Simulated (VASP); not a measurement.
# CaMg (Pmmm) in VASP: notebook, part 2 of 2

VASP 6.6.1. Earlier steps stand in the parts before.

### 3 Single point, r2SCAN (strain +0.0375 x Voigt [1, -1, 0, 0, 0, 0], atoms carried along)

POSCAR

```
CaMg
1.0
    4.1783988442      0.0000000000      0.0000000000
    0.0000000000      3.8763459158      0.0000000000
    0.0000000000      0.0000000000      3.8616243500
Ca Mg
1 1
Direct
    0.0000000000      0.0000000000      0.5000000000
    0.5000000000      0.5000000000      0.0000000000
```

INCAR.step1

```
PREC = Accurate
ENCUT = 520
ISMEAR = 0
SIGMA = 0.15
LREAL = False
LASPH = True
NELM = 100
NBANDS = 13
GGA = PE
ALGO = Normal
EDIFF = 1E-4
LWAVE = True
LCHARG = False
```

INCAR.step2

```
PREC = Accurate
ENCUT = 520
EDIFF = 1E-6
ISMEAR = 0
SIGMA = 0.15
LREAL = False
LASPH = True
NELM = 100
ALGO = Normal
ISIF = 2
LWAVE = False
LCHARG = False
METAGGA = R2SCAN
LMIXTAU = True
NBANDS = 13
ISTART = 1
```

KPOINTS

```
Automatic mesh
0
Gamma
  12 12 12
```

Potentials or basis: VASP PAW PBE potentials, release 64 (Ca_sv, Mg).

Started as:

```sh
$ cat potpaw_PBE.64/Ca_sv/POTCAR potpaw_PBE.64/Mg/POTCAR > POTCAR
$ cp INCAR.step1 INCAR
$ mpirun -np 1 vasp_std > vasp.out
$ cp INCAR.step2 INCAR
$ mpirun -np 1 vasp_std > vasp.out
```

OUTCAR:

```text
PREC = Accurate
   ENCUT = 520
   EDIFF = 1E-6
   ISMEAR = 0
   LREAL = False
   LASPH = True
   NELM = 100
   ISIF = 2
   METAGGA = R2SCAN
   ISTART = 1

 ion  position               nearest neighbor table
   1  0.000  0.000  0.500-
   2  0.500  0.500  0.000-

  LATTYP: Found a simple orthorhombic cell.
 ALAT       =     3.8616243500
 B/A-ratio  =     1.0038122729
 C/A-ratio  =     1.0820314110

  Lattice vectors:

 A1 = (   0.0000000000,   0.0000000000,  -3.8616243500)
 A2 = (   0.0000000000,   3.8763459158,   0.0000000000)
 A3 = (   4.1783988442,   0.0000000000,   0.0000000000)

Analysis of symmetry for initial positions (statically):
=====================================================================
 Subroutine PRICEL returns:
 Original cell was already a primitive cell.

 Routine SETGRP: Setting up the symmetry group for a
 simple orthorhombic supercell.

 Subroutine GETGRP returns: Found  8 space group operations
 (whereof  8 operations were pure point group operations)
 out of a pool of  8 trial point group operations.

The static configuration has the point symmetry D_2h.

Analysis of symmetry for dynamics (positions and initial velocities):
=====================================================================
 Subroutine PRICEL returns:
 Original cell was already a primitive cell.

 Routine SETGRP: Setting up the symmetry group for a
 simple orthorhombic supercell.

 Subroutine GETGRP returns: Found  8 space group operations
 (whereof  8 operations were pure point group operations)
 out of a pool of  8 trial point group operations.

The dynamic configuration has the point symmetry D_2h.

 Subroutine INISYM returns: Found  8 space group operations
 (whereof  8 operations are pure point group operations),
 and found     1 'primitive' translations

[... 117 lines left out ...]
  Thomas-Fermi vector in A             =   2.071991
   LORBIT       =      0    0 simple, 1 ext, 2 COOP (PROOUT), +10 PAW based schemes
   METAGGA = R2SCAN    functional components
   LHFCALC =     F    Hartree Fock is set to
   AEXX    =    0.0000 exact exchange contribution
   IVDW    =     0    specifies the selected vdW correction
   LEPSILON=     F    determine dielectric tensor
   LRPA    =     F    only Hartree local field effects (RPA)
 non-spin polarized calculation
 Gauss-broadening in eV      SIGMA  =   0.15
  energy-cutoff  :      520.00
  volume of cell :       62.55
 maximum number of plane-waves:      1704
 NGX is ok and might be reduce to    32
   NGX = 15   NGY = 15   NGZ = 15

 number of electron      12.0000004 magnetization

 Free energy of the ion-electron system (eV)
  ---------------------------------------------------
  ext. energy  EPLUGINS =         0.00000000
  ---------------------------------------------------
  free energy    TOTEN  =       -11.33657085 eV

  energy without entropy =      -11.32016048  energy(sigma->0) =      -11.32836567

 E-fermi :   2.1793     XC(G=0):  -8.6603

 val. band max:        2.1757640176   @ k =   0.2500   0.5000   0.4167
 cond. band min:       2.1822597609   @ k =   0.3333   0.0833   0.4167
 fundamental gap:      0.0064957432
 Fermi energy:         2.1792811205

 k-point     1 :       0.0000    0.0000    0.0000
  band No.  band energies     occupation
      1     -41.0955      2.00000
      2     -21.1966      2.00000
      3     -21.1846      2.00000
      4     -21.1843      2.00000
      5      -3.2719      2.00000
      6       3.2406      0.00000
      7       3.4960      0.00000
      8       5.4857      0.00000
      9       6.3440      0.00000
     10       6.3603      0.00000
     11       6.6119      0.00000
     12       6.9287      0.00000
     13       7.0083      0.00000
[... 354 lines left out ...]
  band No.  band energies     occupation
      1     -41.0922      2.00000
      2     -21.2289      2.00000
      3     -21.2031      2.00000
      4     -21.1794      2.00000
      5      -2.3062      2.00000
      6       2.3379      0.13467
      7       2.9015      0.00000
      8       4.6155      0.00000
      9       5.5532      0.00000
     10       6.1678      0.00000
     11       6.7693      0.00000
     12       7.1333      0.00000
     13       9.0671      0.00000

 [... further k-points ...]
[... 5 lines left out ...]
  --------------------------------------------------------------------------------------
  -------------------------------------------------------------------------------------
  Total       -0.1611911      0.0878843      0.1201602      0.0000000      0.0000000      0.0000000
  in kB       -4.1290410      2.2512289      3.0780020      0.0000000      0.0000000      0.0000000
  external PRESSURE =       0.4000633 kB  Pullay stress =       0.0000000 kB

 VOLUME and BASIS-vectors are now :
 -----------------------------------------------------------------------------
  energy-cutoff  :      520.00
  volume of cell :       62.55
      direct lattice vectors                 reciprocal lattice vectors
     4.178398844  0.000000000  0.000000000     0.239326124  0.000000000  0.000000000
     0.000000000  3.876345916  0.000000000     0.000000000  0.257974913  0.000000000
     0.000000000  0.000000000  3.861624350     0.000000000  0.000000000  0.258958384

 POSITION                                       TOTAL-FORCE (eV/Angst)
 -----------------------------------------------------------------------------------
      0.00000      0.00000      1.93081         0.000000      0.000000      0.000000
      2.08920      1.93817      0.00000         0.000000      0.000000      0.000000
 -----------------------------------------------------------------------------------
    total drift:                               -0.000000      0.000000      0.000000

  FREE ENERGIE OF THE ION-ELECTRON SYSTEM (eV)
  ---------------------------------------------------
  free  energy   TOTEN  =       -11.3365708538 eV

  energy  without entropy=      -11.3201604830  energy(sigma->0) =      -11.32836567
```

OUTCAR.step1:

```text
PREC = Accurate
   ENCUT = 520
   ISMEAR = 0
   LREAL = False
   LASPH = True
[... 609 lines left out ...]
      0.00000      0.00000      1.93081         0.000000      0.000000      0.000000
      2.08920      1.93817      0.00000         0.000000      0.000000      0.000000
 -----------------------------------------------------------------------------------
    total drift:                                0.000000      0.000000      0.000000

  FREE ENERGIE OF THE ION-ELECTRON SYSTEM (eV)
  ---------------------------------------------------
  free  energy   TOTEN  =        -3.6057226735 eV

  energy  without entropy=       -3.5873116315  energy(sigma->0) =       -3.59651715
```

OSZICAR.step1:

```text
N       E                     dE             d eps       ncg     rms          rms(c)
DAV:   1     0.734124153017E+02    0.73412E+02   -0.57132E+03  8918   0.785E+02
DAV:   2     0.131038859506E+00   -0.73281E+02   -0.72042E+02 10168   0.210E+02
DAV:   3    -0.356705150212E+01   -0.36981E+01   -0.36663E+01 16879   0.367E+01
DAV:   4    -0.365109043778E+01   -0.84039E-01   -0.83939E-01 10392   0.476E+00
DAV:   5    -0.365268449108E+01   -0.15941E-02   -0.15939E-02 13531   0.575E-01    0.257E+00
DAV:   6    -0.361438023160E+01    0.38304E-01   -0.51218E-02 10583   0.176E+00    0.164E+00
DAV:   7    -0.360718333469E+01    0.71969E-02   -0.50230E-02 11157   0.175E+00    0.261E-01
DAV:   8    -0.360572517929E+01    0.14582E-02   -0.52839E-03 10843   0.700E-01    0.335E-02
DAV:   9    -0.360572267354E+01    0.25057E-05   -0.43936E-04 12815   0.135E-01
   1 F= -.36057227E+01 E0= -.35965172E+01  d E =-.184110E-01
```

It took 4.1 min on 1 thread of Intel Xeon 6975P-C (Granite Rapids), shared host; peak memory 0.43 GiB.

Results:

```yaml
Free_energy: -11.3366 eV
Pressure: 0.0 GPa
Band_gap_on_the_k_mesh: none (metal or under the smearing width)
```

Levels at points of the mesh, in eV from the Fermi level:
```
           k point  band 3  band 4  band 5  band 6  band 7  band 8  band 9  band 10
(0.00, 0.00, 0.00)  -23.36  -23.36   -5.45    1.06    1.32    3.31    4.16     4.18
(0.50, 0.00, 0.00)  -23.36  -23.36   -3.42   -2.73    1.98    2.82    2.86     4.55
(0.00, 0.50, 0.00)  -23.37  -23.36   -3.00   -2.48    2.08    2.10    2.86     4.40
(0.50, 0.50, 0.00)  -23.41  -23.35   -2.00   -0.60   -0.47    0.39    3.30     3.48
(0.00, 0.00, 0.50)  -23.37  -23.36   -2.97   -2.47    2.08    2.11    2.82     4.40
(0.50, 0.00, 0.50)  -23.41  -23.35   -1.98   -0.58   -0.45    0.41    3.26     3.46
(0.00, 0.50, 0.50)  -23.44  -23.36   -1.68   -0.22   -0.21    0.68    2.87     2.89
(0.50, 0.50, 0.50)  -23.44  -23.40   -0.33   -0.27   -0.26    1.73    2.82     2.87
```

Caveat: the PAW data sets were made with another functional, which shifts forces and pressure a little.
